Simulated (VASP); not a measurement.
# Nb4AgP4O20 (a cell with a defect) in VASP: further runs, part 2 of 2

VASP 6.6.1.

## (3) Single point, HSE06

File POSCAR:

```
Nb4AgP4O20
1.0
    0.0000000000      6.4484898900      4.0720901500
    6.4484898900      0.0000000000      4.0720901500
    6.4484898900      6.4484898900      0.0000000000
Nb P O Ag
4 4 20 1
Direct
    0.3674596300      0.8616575000      0.6593675600
    0.8564340200      0.3493475800      0.1606118500
    0.1409159700      0.6352006000      0.3433878500
    0.6491988300      0.1403908200      0.8493833000
    0.2634566600      0.2493563700      0.2425827700
    0.7441748600      0.7371523400      0.7639630500
    0.2465350700      0.2415667300      0.7592122400
    0.7517513900      0.7530580400      0.2492262300
    0.1493628500      0.6392315900      0.8719910400
    0.6445654800      0.1304271400      0.3837976800
    0.3542683900      0.8510835900      0.1568052000
    0.8663134400      0.3538995000      0.6353161900
    0.2567632800      0.4236270000      0.5454143600
    0.7510591600      0.9533855900      0.0501620500
    0.4598457800      0.2544236400      0.7360111500
    0.9702764800      0.7658628500      0.2179132100
    0.2740757300      0.4628998600      0.2199621000
    0.7715019300      0.9466067700      0.7397349000
    0.4597320500      0.2572759900      0.0371563200
    0.9157432700      0.7428514700      0.5508696000
    0.2679379900      0.0629627400      0.4464532900
    0.7502040500      0.5362032600      0.9609396300
    0.0485456500      0.2294598300      0.2711569200
    0.5231519200      0.7278416700      0.7999793300
    0.2237559000      0.0264623600      0.7912358400
    0.7355059300      0.5420544600      0.2693940700
    0.0498682900      0.2481312700      0.9571672700
    0.5686288700      0.7464087200      0.4598321200
    0.1970616300      0.7064489900      0.5750341400
```

File INCAR.step1:

```
PREC     = Accurate       # precision mode
ENCUT    = 520            # plane-wave cutoff, eV
EDIFF    = 1E-5           # SCF threshold, eV
ISMEAR   = 0              # smearing method
SIGMA    = 0.01           # smearing width, eV
LREAL    = Auto         
LASPH    = True           # aspherical terms in the spheres
NELM     = 80             # most SCF steps
ALGO     = Normal         # electronic algorithm
ISIF     = 2              # what is computed and relaxed
LWAVE    = True           # write WAVECAR
LCHARG   = False          # write CHGCAR
NBANDS   = 122            # bands
GGA      = PE             # functional
NELECT   = 202.0        
LUSENCCL = False
```

File INCAR.step2:

```
PREC     = Accurate       # precision mode
ENCUT    = 520            # plane-wave cutoff, eV
EDIFF    = 1E-6           # SCF threshold, eV
ISMEAR   = 0              # smearing method
SIGMA    = 0.01           # smearing width, eV
LREAL    = Auto         
LASPH    = True           # aspherical terms in the spheres
NELM     = 80             # most SCF steps
ALGO     = Normal         # electronic algorithm
ISIF     = 2              # what is computed and relaxed
LWAVE    = False          # write WAVECAR
LCHARG   = False          # write CHGCAR
GGA      = PE             # functional
LHFCALC  = True           # exact exchange
HFSCREEN = 0.2079         # screening, 1/A
PRECFOCK = Fast         
NBANDS   = 122            # bands
ISTART   = 1            
NELECT   = 202.0        
LUSENCCL = False
```

File KPOINTS:

```
regular mesh
0
Gamma
  1 1 1
```

Potentials or basis: VASP PAW PBE potentials, release 64 (Nb_sv, P, O, Ag).

Run with:

```
$ cat potpaw_PBE.64/Nb_sv/POTCAR potpaw_PBE.64/P/POTCAR potpaw_PBE.64/O/POTCAR potpaw_PBE.64/Ag/POTCAR > POTCAR
$ cp INCAR.step1 INCAR
$ mpirun -np 1 vasp_gam > vasp.out
$ cp INCAR.step2 INCAR
$ mpirun -np 1 vasp_gam > vasp.out
```

Run time: 3.5 min. Hardware: 1 × NVIDIA H100 80GB with 1 thread of Intel Xeon Platinum 8481C at 2.70GHz (Sapphire Rapids), shared host; peak memory 1.4 GiB.

The run converged. Its results:

- Free energy: -293.0341 eV
- Largest force: 0.682 eV/Å

Forces on the atoms (eV/Å):
```
Nb   0.216  0.246 -0.417
Nb   0.056  0.090 -0.565
Nb  -0.182 -0.164  0.419
Nb   0.046  0.036  0.577
P    0.092  0.008  0.092
P    0.016 -0.219 -0.147
P   -0.177 -0.006 -0.106
P   -0.017  0.079  0.093
O    0.075  0.046  0.657
O   -0.002 -0.036  0.621
O   -0.076 -0.076 -0.674
O   -0.033 -0.039 -0.649
O    0.128  0.519 -0.373
O    0.000  0.453 -0.411
O    0.056 -0.410 -0.451
O    0.050 -0.274 -0.462
O   -0.277  0.021 -0.455
O   -0.415  0.011 -0.473
O    0.450  0.044 -0.431
O    0.547  0.177 -0.317
O   -0.056 -0.518  0.327
O   -0.006 -0.473  0.428
O   -0.043  0.386  0.451
O   -0.077  0.273  0.501
O    0.252 -0.008  0.505
O    0.386 -0.023  0.441
O   -0.480 -0.020  0.399
O   -0.494 -0.122  0.330
Ag  -0.035  0.001  0.089
```

Levels at points of the mesh, in eV from the Fermi level:
| k point | band 97 | band 98 | band 99 | band 100 | band 101 | band 102 | band 103 | band 104 | band 105 | band 106 |
| --- | --- | --- | --- | --- | --- | --- | --- | --- | --- | --- |
| (0.00, 0.00, 0.00) | -1.54 | -1.47 | -1.21 | -0.62 | -0.11 | 4.03 | 4.09 | 4.21 | 4.52 | 4.59 |

Caveat: the k points lie up to 1.03 Å⁻¹ apart, too coarse for converged energies, forces and pressures; the cell carries a net charge on a neutralising background, which shifts energy and pressure; the cell is charged against a uniform background, so pressure and absolute levels hang on convention; the PAW data sets were made with another functional, which shifts forces and pressure a little.

## (4) Single point, HSE06, collinear spin

File POSCAR:

```
Nb4AgP4O20
1.0
    0.0000000000      6.4484898900      4.0720901500
    6.4484898900      0.0000000000      4.0720901500
    6.4484898900      6.4484898900      0.0000000000
Nb P O Ag
4 4 20 1
Direct
    0.3644423100      0.8605475000      0.6589546600
    0.8534158800      0.3497315400      0.1571445200
    0.1441034800      0.6411874700      0.3404482100
    0.6485281700      0.1445609400      0.8497816300
    0.2573864300      0.2496209900      0.2457395100
    0.7438386600      0.7456724300      0.7578111000
    0.2492823200      0.2411814000      0.7571501200
    0.7525596800      0.7527724800      0.2470501300
    0.1439168300      0.6398641700      0.8722922900
    0.6370504600      0.1327985200      0.3812078100
    0.3604136900      0.8578682000      0.1487079600
    0.8649183100      0.3606363900      0.6373398100
    0.2637868100      0.4182465100      0.5408928100
    0.7555394000      0.9544333300      0.0457744900
    0.4597790700      0.2619398100      0.7345397100
    0.9670143100      0.7668929600      0.2184066900
    0.2708642300      0.4617607500      0.2209485300
    0.7680647400      0.9555390900      0.7345143500
    0.4583704000      0.2552006700      0.0427490300
    0.9171536300      0.7593820400      0.5413931000
    0.2533212800      0.0599701100      0.4539675700
    0.7525688600      0.5458027500      0.9534069400
    0.0469355800      0.2302727200      0.2677449800
    0.5225257800      0.7272060600      0.7998937000
    0.2281322000      0.0224549000      0.7961489100
    0.7333510100      0.5429142500      0.2680467400
    0.0499934200      0.2489326600      0.9535205700
    0.5647183700      0.7466382300      0.4568120300
    0.2031420700      0.7030240300      0.5686136900
```

File INCAR.step1:

```
ALGO = Normal ; EDIFF = 1E-5
ENCUT = 520 ; GGA = PE
ISIF = 2 ; ISMEAR = 0
ISPIN = 2 ; LASPH = True
LCHARG = False ; LMAXMIX = 4
LORBIT = 11 ; LREAL = Auto
LUSENCCL = False ; LWAVE = True
MAGMOM = 0.02 0.03 0.33 0.02 0 0 0 0 0 0 -0.03 0 0.01 0 0 0.01 0.01 0 0 0.01 0 0 0 0 0 0 0 0 0.01 ; NBANDS = 126
NELM = 150 ; NUPDOWN = 1.0
PREC = Accurate ; SIGMA = 0.01
```

File INCAR.step2:

```
ALGO = Normal ; EDIFF = 1E-7
ENCUT = 520 ; GGA = PE
HFSCREEN = 0.2079 ; ISIF = 2
ISMEAR = 0 ; ISPIN = 2
ISTART = 1 ; LASPH = True
LCHARG = False ; LHFCALC = True
LMAXMIX = 4 ; LORBIT = 11
LREAL = Auto ; LUSENCCL = False
LWAVE = False ; MAGMOM = 0.02 0.03 0.33 0.02 0 0 0 0 0 0 -0.03 0 0.01 0 0 0.01 0.01 0 0 0.01 0 0 0 0 0 0 0 0 0.01
NBANDS = 126 ; NELM = 150
NUPDOWN = 1.0 ; PREC = Accurate
PRECFOCK = Fast ; SIGMA = 0.01
```

File KPOINTS:

```
k-points
0
Gamma
  1 1 1
```

Potentials or basis: VASP PAW PBE potentials, release 64 (Nb_sv, P, O, Ag).

Run with:

```
$ cat potpaw_PBE.64/Nb_sv/POTCAR potpaw_PBE.64/P/POTCAR potpaw_PBE.64/O/POTCAR potpaw_PBE.64/Ag/POTCAR > POTCAR
$ cp INCAR.step1 INCAR
$ mpirun -np 1 vasp_gam > vasp.out
$ cp INCAR.step2 INCAR
$ mpirun -np 1 vasp_gam > vasp.out
```

OUTCAR:

```text
EDIFF = 1E-7
   ENCUT = 520
   GGA = PE
   HFSCREEN = 0.2079
   ISIF = 2
   ISMEAR = 0
   ISPIN = 2
   ISTART = 1
   LASPH = True
   LHFCALC = True
   LORBIT = 11
   LREAL = Auto
   NELM = 150
   NUPDOWN = 1.0
   PREC = Accurate
   PRECFOCK = Fast

 ion  position               nearest neighbor table
   1  0.364  0.861  0.659-   9 1.80  24 1.93  25 1.93  28 2.07  21 2.07  10 2.22  29 2.62
   2  0.853  0.350  0.157-  10 1.77  26 1.98  23 1.98  27 2.00  22 2.00   9 2.36
   3  0.144  0.641  0.340-  11 1.78  17 1.94  16 1.94  13 2.11  20 2.11  12 2.28  29 2.68
   4  0.649  0.145  0.850-  12 1.76  15 1.98  18 1.98  14 1.98  19 1.98  11 2.34
   5  0.257  0.250  0.246-  17 1.52  19 1.53  23 1.53  21 1.54
   6  0.744  0.746  0.758-  24 1.52  22 1.53  18 1.53  20 1.54  29 2.85
   7  0.249  0.241  0.757-  25 1.52  27 1.53  15 1.53  13 1.54  29 2.87
   8  0.753  0.753  0.247-  16 1.52  14 1.53  26 1.53  28 1.54
   9  0.144  0.640  0.872-   1 1.80  29 2.27   2 2.36
  10  0.637  0.133  0.381-   2 1.77   1 2.22
  11  0.360  0.858  0.149-   3 1.78   4 2.34  29 2.72
  12  0.865  0.361  0.637-   4 1.76   3 2.28
  13  0.264  0.418  0.541-   7 1.54   3 2.11  29 2.22
  14  0.756  0.954  0.046-   8 1.53   4 1.98
  15  0.460  0.262  0.735-   7 1.53   4 1.98
  16  0.967  0.767  0.218-   8 1.52   3 1.94
  17  0.271  0.462  0.221-   5 1.52   3 1.94
  18  0.768  0.956  0.735-   6 1.53   4 1.98
  19  0.458  0.255  0.043-   5 1.53   4 1.98
  20  0.917  0.759  0.541-   6 1.54   3 2.11  29 2.23
  21  0.253  0.060  0.454-   5 1.54   1 2.07  29 2.32
  22  0.753  0.546  0.953-   6 1.53   2 2.00
  23  0.047  0.230  0.268-   5 1.53   2 1.98
  24  0.523  0.727  0.800-   6 1.52   1 1.93
  25  0.228  0.022  0.796-   7 1.52   1 1.93
  26  0.733  0.543  0.268-   8 1.53   2 1.98
  27  0.050  0.249  0.954-   7 1.53   2 2.00
  28  0.565  0.747  0.457-   8 1.54   1 2.07  29 2.35
  29  0.203  0.703  0.569-  13 2.22  20 2.23   9 2.27  21 2.32  28 2.35   1 2.62   3 2.68  11 2.72
                             6 2.85   7 2.87

[... 253 lines left out ...]
      6     -30.8552      1.00000
[... 105 lines left out ...]
    112       9.1973      0.00000
    113       9.4270      0.00000
 Fermi energy:         3.3031142584

 spin component 2

 k-point     1 :       0.0000    0.0000    0.0000
  band No.  band energies     occupation
      1     -55.9109      1.00000
      2     -55.8898      1.00000
      3     -55.6566      1.00000
      4     -53.8239      1.00000
      5     -30.8995      1.00000
      6     -30.7882      1.00000
[... 105 lines left out ...]
    112       9.2991      0.00000
    113       9.4808      0.00000
 [bands above 113 left out]

------------------------ aborting loop because EDIFF is reached ----------------------------------------

  FORCE on cell =-STRESS in cart. coord.  units (eV):
  Direction    XX          YY          ZZ          XY          YZ          ZX
  --------------------------------------------------------------------------------------
  -------------------------------------------------------------------------------------
  Total        5.5707228      5.6450719      2.5038249      0.3688401      6.2009390      6.3285571
  in kB       26.3547382     26.7064792     11.8454375      1.7449592     29.3362510     29.9400042
  external PRESSURE =      21.6355516 kB  Pullay stress =       0.0000000 kB

 VOLUME and BASIS-vectors are now :
 -----------------------------------------------------------------------------
  energy-cutoff  :      520.00
  volume of cell :      338.66
      direct lattice vectors                 reciprocal lattice vectors
     0.000000000  6.448489890  4.072090150    -0.077537533  0.077537533  0.122787066
     6.448489890  0.000000000  4.072090150     0.077537533 -0.077537533  0.122787066
     6.448489890  6.448489890  0.000000000     0.077537533  0.077537533 -0.122787066

 POSITION                                       TOTAL-FORCE (eV/Angst)
 -----------------------------------------------------------------------------------
      9.79849      6.59937      4.98827         0.301394      0.292518     -0.501679
      3.26859      6.51659      4.89932         0.144345      0.144715     -0.430817
      6.33007      3.12463      3.19778         0.118681      0.125686      0.613095
      6.41201      9.66184      3.22953         0.063554      0.059039      0.229907
      3.19433      3.24440      2.06458         0.687000      0.018255      0.776098
      9.69520      9.68337      6.06542        -0.475972     -0.223529      0.411835
[... 21 lines left out ...]
      7.76044      6.58733      5.33996        -0.129333     -0.130978      0.193333
      8.20014      4.97666      3.68999         0.024268      0.020176      0.154550
 -----------------------------------------------------------------------------------
    total drift:                               -0.011262     -0.008712      0.001347

  FREE ENERGIE OF THE ION-ELECTRON SYSTEM (eV)
  ---------------------------------------------------
  free  energy   TOTEN  =      -286.3169103942 eV

  energy  without entropy=     -286.3169103942  energy(sigma->0) =     -286.31691039

 total charge

# of ion       s       p       d       tot
------------------------------------------
    1        2.193   6.146   2.031  10.370
    2        2.189   6.134   2.015  10.339
    3        2.177   6.118   2.243  10.537
    4        2.195   6.143   2.025  10.363
    5        0.895   1.517   0.000   2.412
    6        0.897   1.520   0.000   2.417
[... 21 lines left out ...]
   28        1.566   3.651   0.000   5.217
   29        0.271   0.292   9.471  10.034
--------------------------------------------------
tot         44.062 103.551  17.786 165.399

 magnetization (x)

# of ion       s       p       d       tot
------------------------------------------
    1        0.000   0.001   0.065   0.066
    2        0.001   0.001   0.083   0.085
    3        0.004   0.004   0.585   0.593
    4        0.000   0.000   0.035   0.036
    5       -0.000   0.003   0.000   0.003
    6        0.000   0.004   0.000   0.004
[... 21 lines left out ...]
   28        0.001   0.001   0.000   0.002
   29        0.007   0.007   0.003   0.018
--------------------------------------------------
tot          0.011   0.031   0.772   0.813
```

OUTCAR.step1:

```text
EDIFF = 1E-5
   ENCUT = 520
   GGA = PE
   ISIF = 2
   ISMEAR = 0
   ISPIN = 2
   LASPH = True
   LORBIT = 11
[... 601 lines left out ...]
   28        1.562   3.622   0.000   5.183
   29        0.277   0.305   9.401   9.983
--------------------------------------------------
tot         44.004 102.997  18.109 165.109

 magnetization (x)

# of ion       s       p       d       tot
------------------------------------------
    1        0.001   0.001   0.183   0.186
    2        0.001   0.001   0.170   0.173
    3        0.002   0.002   0.309   0.314
    4        0.000   0.001   0.074   0.075
    5        0.000   0.004   0.000   0.004
    6        0.001   0.005   0.000   0.005
[... 21 lines left out ...]
   28        0.000   0.002   0.000   0.002
   29        0.002   0.006   0.000   0.008
--------------------------------------------------
tot          0.006   0.059   0.737   0.802
```

OSZICAR.step1:

```text
N       E                     dE             d eps       ncg     rms          rms(c)
DAV:   1     0.271751046738E+04    0.27175E+04   -0.12709E+05   520   0.169E+03
DAV:   2    -0.150248847544E+01   -0.27190E+04   -0.26227E+04   620   0.542E+02
DAV:   3    -0.257967103896E+03   -0.25646E+03   -0.25369E+03   704   0.184E+02
DAV:   4    -0.271465640104E+03   -0.13499E+02   -0.13449E+02   784   0.400E+01
DAV:   5    -0.272207038577E+03   -0.74140E+00   -0.74106E+00   872   0.795E+00    0.594E+01
DAV:   6    -0.228930330950E+03    0.43277E+02   -0.20147E+02   624   0.508E+01    0.289E+01
DAV:   7    -0.228995473999E+03   -0.65143E-01   -0.20841E+01   712   0.179E+01    0.136E+01
DAV:   8    -0.228936392949E+03    0.59081E-01   -0.27299E+00   832   0.764E+00    0.572E+00
DAV:   9    -0.228958092143E+03   -0.21699E-01   -0.66048E-01   736   0.285E+00    0.364E+00
DAV:  10    -0.228946859498E+03    0.11233E-01   -0.54557E-01   744   0.214E+00    0.245E+00
DAV:  11    -0.228954614263E+03   -0.77548E-02   -0.62622E-02   736   0.117E+00    0.114E+00
DAV:  12    -0.228950892037E+03    0.37222E-02   -0.37451E-02   720   0.622E-01    0.375E-01
DAV:  13    -0.228951361718E+03   -0.46968E-03   -0.75146E-03   720   0.352E-01    0.250E-01
DAV:  14    -0.228951551864E+03   -0.19015E-03   -0.21128E-03   696   0.183E-01    0.152E-01
DAV:  15    -0.228951635168E+03   -0.83304E-04   -0.46874E-04   744   0.852E-02    0.667E-02
DAV:  16    -0.228951689885E+03   -0.54717E-04   -0.10063E-04   592   0.396E-02    0.276E-02
DAV:  17    -0.228951716118E+03   -0.26233E-04   -0.12196E-04   520   0.325E-02    0.281E-02
DAV:  18    -0.228951713789E+03    0.23283E-05   -0.31992E-05   336   0.213E-02
   1 F= -.22895171E+03 E0= -.22895171E+03  d E =-.743436E-11  mag=     1.0000
```

Wall time 19 min (1 × NVIDIA H100 80GB with 1 thread of Intel Xeon Platinum 8481C at 2.70GHz (Sapphire Rapids), shared host); peak memory 1.5 GiB.

What came out:

```yaml
Free_energy: -286.3169 eV
Pressure: 2.2 GPa
Largest_force: 1.788 eV/Å
Net_moment: 1.00 μB per cell
Site_moments: Nb +0.07, +0.09, +0.59, +0.04; P +0.00; O -0.00, -0.01, -0.03, +0.01, +0.00 (each value once); Ag +0.02 μB
Valence_electrons_inside_the_program's_atomic_spheres: Nb 10.37, 10.34, 10.54, 10.36; P 2.41, 2.42 (each value once); O 5.08, 5.10, 5.09, 5.21, 5.24, 5.23, 5.26, 5.22 (each value once); Ag 10.03
```

Forces on the atoms (eV/Å):
```
Nb   0.301  0.293 -0.502
Nb   0.144  0.145 -0.431
Nb   0.119  0.126  0.613
Nb   0.064  0.059  0.230
P    0.687  0.018  0.776
P   -0.476 -0.224  0.412
P   -0.200 -0.502  0.440
P   -0.005  0.675  0.802
O    0.108  0.103  0.785
O   -0.028 -0.026  0.711
O    0.048  0.040  0.174
O   -0.037 -0.030 -1.021
O    0.047  1.405 -0.794
O    0.015  0.307 -0.400
O    0.032 -0.324 -0.473
O    0.036 -1.501 -0.965
O   -1.513  0.022 -0.953
O   -0.324  0.028 -0.473
O    0.311  0.022 -0.403
O    1.407  0.086 -0.770
O   -0.118 -0.142  0.209
O    0.023 -0.151  0.268
O   -0.052 -0.018  0.234
O   -0.086 -0.228  0.352
O   -0.224 -0.046  0.335
O   -0.022 -0.055  0.234
O   -0.151  0.029  0.262
O   -0.129 -0.131  0.193
Ag   0.024  0.020  0.155
```

Caveat: the k points lie up to 1.03 Å⁻¹ apart, too coarse for converged energies, forces and pressures; the PAW data sets were made with another functional, which shifts forces and pressure a little; the total moment is fixed, so each spin has its own Fermi level and the state may be an excited one.
